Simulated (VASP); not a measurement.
IrRu, 2 atoms in the cell. Symmetry: P-6m2, No. 187, hexagonal system. The conventional cell has a = 2.725 Å, b = 2.725 Å, c = 4.331 Å, α = 90.00°, β = 90.00°, γ = 120.00°. Ru (site symmetry -6m2) has 6 Ir at 2.68 Å and 6 Ru at 2.72 Å as nearest neighbours. Ir (site symmetry -6m2) is surrounded by 6 Ru at 2.68 Å and 6 Ir at 2.72 Å. The cell comes from a database or a generator and needn't be the stable form of this composition.

| Quantity | Value |
| --- | --- |
| Program | VASP 6.6.1 |
| Task | single point |
| Functional | PBEsol |
| Potentials or basis | VASP PAW PBE potentials, release 64 (Ru_pv, Ir) |
| Cutoff | 520 eV |
| k mesh | 9 × 9 × 4 |
| Occupations | gaussian, width 0.1 eV |
| Spin | no spin polarisation |
| Dipole correction | no |
| Further INCAR settings | ALGO = Normal; EDIFF = 1e-07; NBANDS = 18 |

Potentials or basis: VASP PAW PBE potentials, release 64 (Ru_pv, Ir).

Launch:

```bash
$ cat potpaw_PBE.64/Ru_pv/POTCAR potpaw_PBE.64/Ir/POTCAR > POTCAR
$ mpirun -np 1 vasp_std > vasp.out
```

Hardware: 1 thread of AMD EPYC 7R43 64-Core Processor (Zen 3) (shared host).

Problem. Estimate the wall time of this run.

Solution. Wall time 22 s on 1 thread of AMD EPYC 7R43 64-Core Processor (Zen 3), on a shared host, peak memory 0.12 GiB. Counts: scf iterations 14, k points 36.
